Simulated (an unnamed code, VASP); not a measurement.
## TiRh: VASP beside the unnamed code

Wanted: the spread between two codes on one cell, functional and k mesh. The cell is taken from a series of runs on this material, whose earlier steps may have relaxed, scaled, displaced or heated it; both programs get it as it stands.

Method: plane waves, with VASP 6.6.1 beside it; PBEsol, in the unnamed code.

### Step 1. Starting point

It takes space group P4/mmm (No. 123, tetragonal). Conventional cell: a = 2.923 Å, b = 2.923 Å, c = 3.377 Å, α = 90.00°, β = 90.00°, γ = 90.00°. Nearest to Ti lie 8 Rh at 2.67 Å and 4 Ti at 2.92 Å. Nearest to Rh lie 8 Ti at 2.67 Å and 4 Rh at 2.92 Å. Farther neighbours are not listed.

### Step 2. The unnamed code: zone-centre phonons, PBEsol

The unnamed code runs on its PAW soft_1 files.

Second derivatives magnify differences that forces hide, and they need a tight electronic threshold.

Contents of input.yaml:

```yaml
crystal:
  lattice:
    - [2.9228186781, 0.0, 0.0]
    - [0.0, 2.9228186781, 0.0]
    - [0.0, 0.0, 3.377353648]
  atoms:
    - { symbol: Ti, position: [0.5, 0.5, 0.5] }
    - { symbol: Rh, position: [0.0, 0.0, 0.0] }
kpoints:
  mp_grid: { grid: [16, 16, 16] }
hamiltonian:
  xc: pbesol
  pseudopotentials: { kind: paw, paw: { folder: soft_1 }, xc_functional: pbe }
scf:
  occupations: { method: fermi_dirac, width: 0.1 }
output:
  eigenvalues: true
phonons:
  method: dfpt
  qpoints:
    - [0, 0, 0]
    - [0.0, 0.0625, 0.0]
    - [0.0, 0.1875, 0.0]
    - [0.0, 0.3125, 0.0]
    - [0.0, 0.4375, 0.0]
```

The run is started by

```sh
dft run input.yaml --threads 4 --pin off --max-ram 12288MiB --backend cpu --events-out ev --progress --plain --runs-dir out
```

Numbers of over 12 decimals in the logs are rounded to 6 here.

Log:

```text
Engine: dft, aarch64-unknown-linux-gnu
Pseudopotentials: kind: paw
Pseudopotential: Ti, paw, valence charge 12, recommended cutoff 420 eV (normal), soft_1/Ti.paw
Pseudopotential: Rh, paw, valence charge 17, recommended cutoff 420 eV (normal), soft_1/Rh.paw
Functional definition: PBEsol
  exchange = pbesol_x
  correlation = pbesol_c
Crystal: 2 atoms, lattice volume = 28.852 Å³
Basis set: ecut = 420 eV, 575 PW (Γ), exchange–correlation on 40×40×48 points (8 copies of the dense FFT grid, shifted against one another)
Bands: 19, of which v1, the nominal top of the filled ones, is band 15 counted from 1 (14 counted from 0)
Symmetry: 16 space group operations
k-points: 405 of 4096
Non-local potential: Ti, projectors of the file, l = 0: 3, l = 1: 2, l = 2: 3, l = 3: 1
Non-local potential: Rh, projectors of the file, l = 0: 3, l = 1: 2, l = 2: 2, l = 3: 1
PAW form: soft (Blöchl's): semilocal exchange-correlation on the pseudo side does not see the compensation charge
PAW frozen core: Ti, regenerated for the run's functional, and the local potential with it (the file was generated under x = pbe(κ = 0.804, μ = 0.219515), c = pbe(β = 0.066725))
PAW frozen core: Rh, regenerated for the run's functional, and the local potential with it (the file was generated under x = pbe(κ = 0.804, μ = 0.219515), c = pbe(β = 0.066725))
PAW one-centre angular grid: Ti, 590 points (default); XC on 64 Gauss nodes
PAW one-centre angular grid: Rh, 590 points (default); XC on 64 Gauss nodes
Initial density: superposition of atomic densities (chi_scale 0.1, normalization cell, long waves kept (reshape's long-wave potential 0.00 eV rms))
Initial wavefunctions: pseudopotential atomic-orbital guess
Functional: x = pbesol(κ = 0.804, μ = 0.123457), c = pbesol(β = 0.046)
SCF iter   1: F=—  HF=-8819.882871 eV  |F-HF|=—  |Δ(HF+E_count)|=         —  Δρ=3.82e-1  dr2=7.03e1  ethr=3.10e-3  ⟨swp⟩=4.7  Hψ=64504  notcnv=0  defer=8
automatic band count: the SCF goes on with 23 bands, as 19 were too few: they end inside the smearing window of the response
preconditioner: auto → none  [metal: Δε(μ)=0.008 eV  Ē_g=8.385 eV  σ=0.100 eV  W_gap=0.02  n_scr=6 (ndim 8)  ℏωp=24.9 eV  f_vac=0.000  D(μ)=3.17/eV (n_scr^D=40)  sad-step TF]
SCF iter   2: F=—  HF=-8817.387172 eV  |F-HF|=—  |Δ(HF+E_count)|=    2.50e0  Δρ=2.96e-1  dr2=4.35e1  ethr=3.10e-3  ⟨swp⟩=2.6  Hψ=19728  notcnv=0  defer=185
SCF iter   3: F=—  HF=-8814.374797 eV  |F-HF|=—  |Δ(HF+E_count)|=    3.01e0  Δρ=5.68e-2  dr2=1.61e0  ethr=3.10e-3  ⟨swp⟩=2.9  Hψ=16872  notcnv=0  defer=185
SCF iter   4: F=—  HF=-8814.247646 eV  |F-HF|=—  |Δ(HF+E_count)|=   1.27e-1  Δρ=2.00e-2  dr2=1.54e-1  ethr=3.10e-3  ⟨swp⟩=2.0  Hψ=13534  notcnv=0  defer=154
SCF iter   5: F=—  HF=-8814.227881 eV  |F-HF|=—  |Δ(HF+E_count)|=   1.98e-2  Δρ=6.20e-3  dr2=1.91e-2  ethr=5.32e-4  ⟨swp⟩=2.0  Hψ=11957  notcnv=0  defer=157
SCF iter   6: F=—  HF=-8814.225743 eV  |F-HF|=—  |Δ(HF+E_count)|=   2.14e-3  Δρ=1.30e-3  dr2=5.97e-4  ethr=6.59e-5  ⟨swp⟩=1.0  Hψ=9204  notcnv=0  defer=157
SCF iter   7: F=—  HF=-8814.225669 eV  |F-HF|=—  |Δ(HF+E_count)|=   7.41e-5  Δρ=1.11e-4  dr2=2.55e-6  ethr=2.06e-6  ⟨swp⟩=1.2  Hψ=9373  notcnv=0  defer=157
SCF iter   8: F=—  HF=-8814.225669 eV  |F-HF|=—  |Δ(HF+E_count)|=   1.55e-7  Δρ=3.02e-5  dr2=2.68e-7  ethr=8.78e-9  ⟨swp⟩=2.2  Hψ=13258  notcnv=0  defer=156
SCF iter   9: F=—  HF=-8814.225669 eV  |F-HF|=—  |Δ(HF+E_count)|=   4.12e-8  Δρ=8.29e-6  dr2=2.55e-8  ethr=9.25e-10  ⟨swp⟩=1.0  Hψ=9165  notcnv=0  defer=156
SCF iter  10: F=—  HF=-8814.225669 eV  |F-HF|=—  |Δ(HF+E_count)|=   3.31e-9  Δρ=9.18e-7  dr2=3.30e-10  ethr=8.80e-11  ⟨swp⟩=1.1  Hψ=9199  notcnv=0  defer=156
SCF iter  11: F=-8814.225669 eV  HF=-8814.225669 eV  |F-HF|=3.64e-12  |Δ(HF+E_count)|=  3.64e-11  Δρ=7.81e-8  dr2=2.21e-12  ethr=1.00e-12  ⟨swp⟩=6.0  Hψ=38892  notcnv=0
the search or the solves at the SCF's close seem to have found levels that the self-consistency loop had missed (the run counts 3). By its estimate they hold under 1e-12 electrons; where the run keeps them, the occupations were computed again with them
SCF 1 converged in 11 iterations: F = -8814.225669 eV  dr2 = 2.21e-12
  greatest PAW one-centre occupation: 0.999 electrons in one spin orbital (limit 2), on the Rh atom at site 1 (counted from 0), in its partial waves of l = 0
NSCF: frozen V_eff on 405 k-points
WARN: eigensolver did not converge in 7 slots of this pass, the one above among them; of largest residual over every band (k=156): 1 band(s) unlocked (lowest unlocked band 22, counted from 0; max residual 5.44e-6 eV among the unlocked bands, 5.44e-6 eV over every band); of lowest unlocked band (k=4): band 22
NSCF: frozen V_eff on 729 k-points
DFPT response loops at q = (0, 0, 0) (fractional): preconditioner auto → Kerker (q_TF=auto, 2.731 Å⁻¹) (partly filled bands, converged f_vac=0.000); β = 1.00, the filter's whole step (`scf.mixing.beta` (0.50) is not read by the response loops under this deck's `scf.mixing.preconditioner`; to damp them name `kerker` or `kerker_dos`, under which they read `scf.mixing.beta`, and type it under 1.00, their step now; both keys bind the ground state too); Broyden in place of MSR1
NSCF: frozen V_eff on 2592 k-points
DFPT response loops at q = (0, 0.0625, 0) (fractional): mixed as the last ones told, above
NSCF: frozen V_eff on 2592 k-points
DFPT response loops at q = (0, 0.1875, 0) (fractional): mixed as the last ones told, above
NSCF: frozen V_eff on 2592 k-points
DFPT response loops at q = (0, 0.3125, 0) (fractional): mixed as the last ones told, above
NSCF: frozen V_eff on 2592 k-points
DFPT response loops at q = (0, 0.4375, 0) (fractional): mixed as the last ones told, above
SCF converged after 11 iterations
Free energy (F): -8814.225669 eV
Harris-Foulkes:  -8814.225669 eV  (|F-HF|=3.64e-12)
Internal energy: -8814.151025 eV  (E = F + TS)
E sigma→0 (E₀):  -8814.188347 eV
Entropy (-TS):   -0.074643 eV (-37.322 meV/atom)
Fermi energy:    19.010498 eV
--- Per-component energies (eV) ---
  E_band       = -242.152780
  E_kinetic    = 820.695837
  E_local      = -2381.830940  (includes V_loc(G=0)·N_el)
  E_nonlocal   = 361.365203
  E_hartree    = 910.618465
  E_xc         = -317.491921
  E_vxc        = -399.790570  (∫ρ·V_xc dr)
  E_paw        = -4557.611915  (= ΣΔE_a)
  E_vpaw       = -463.829096  (= ΣTr[D̂ρ^β])
  E_aug_tail   = -0.000086  (compensation charges beyond the density's cutoff)
  E_ewald      = -3650.311253
  E_core_change = 0.415585  (= ΣΔE_core)
  E_smearing   = -0.074643  (= −TS)
  E_closure    = 0.000000  (closes the sum)
  Σ components = -8814.225669   (vs F -8814.225669, Δ=0.00e0)
--- Band table (eV; the first three rows and the last of 405) ---
  k-point 0: bands = [... 11 lower, 16.5369, 16.5369, 17.4145, 19.2614, 20.4029, 21.7630, 21.8924, 21.8924, ... 4 higher]
  k-point 1: bands = [... 11 lower, 16.5447, 16.5447, 17.4270, 19.2086, 20.3851, 21.7420, 21.8035, 21.8035, ... 4 higher]
  k-point 2: bands = [... 11 lower, 16.5679, 16.5679, 17.4635, 19.0567, 20.3261, 21.5623, 21.5623, 21.6816, ... 4 higher]
  k-point 404: bands = [... 11 lower, 16.8553, 17.4926, 17.4926, 17.9646, 18.7992, 21.3626, 22.1638, 28.0004, ... 4 higher]
--- Phonons (Γ-DFPT): 4 representative perturbations + reference (Σ response iterations 14) ---
  ASR residual: 1.368e-3 → 0.000e0 eV/Å²; symmetrization residual: 2.763e-6 eV/Å²
  ASR residual per site (eV/Å²): 1.37e-3 7.55e-4
  Γ frequencies (cm⁻¹): 0.00 0.00 0.00 187.10 187.10 199.61
  non-analytic LO–TO correction: not included (Born effective charges unavailable; polar crystals: no LO–TO splitting at Γ)
--- Phonons (arbitrary-q DFPT): 5 explicit q-points ---
  q = [0, 0, 0] (of the zone-centre solve; hermiticity 1.15e-6, symmetrization 1.46e-12): -0.00 -0.00 0.00 187.10 187.10 199.61
  q = [0, 0.0625, 0] (6 solved perturbations on 1296 of 4096 k-point pairs; hermiticity 9.75e-7, symmetrization 2.05e-11): 17.22 18.80 41.49 186.79 189.43 199.84
  q = [0, 0.1875, 0] (6 solved perturbations on 1296 of 4096 k-point pairs; hermiticity 3.74e-6, symmetrization 2.02e-10): 50.79 55.88 114.80 183.20 200.85 211.21
  q = [0, 0.3125, 0] (6 solved perturbations on 1296 of 4096 k-point pairs; hermiticity 1.74e-6, symmetrization 7.87e-11): 84.47 89.14 162.15 169.36 194.30 262.15
  q = [0, 0.4375, 0] (6 solved perturbations on 1296 of 4096 k-point pairs; hermiticity 2.93e-7, symmetrization 3.11e-11): 108.50 113.41 143.83 180.60 183.90 316.18
  sum rule: each row above includes the acoustic sum rule's correction from the zone centre's row sums; it moved no ω² by more than (2.79 cm⁻¹)²
```

It took 6.8 min on 4 threads of Arm Neoverse V1, shared host; peak memory 2.2 GiB.

[end of part 1 of 2]

[Lines on the potential files, build, host, timing and source positions are cut from VASP's logs without a mark.]

[Logs are printed without paths, hosts, clocks, repeated set-up lines and the standing remarks that a program may print on its own settings, such as how far it seeks lower states.]

[Hosts, paths, dates, database ids (printed as entryN), source tags and the programs' standing remarks are cut or masked in the printed files.]

[VASP runs that did not converge can be left out without a line of their own.]
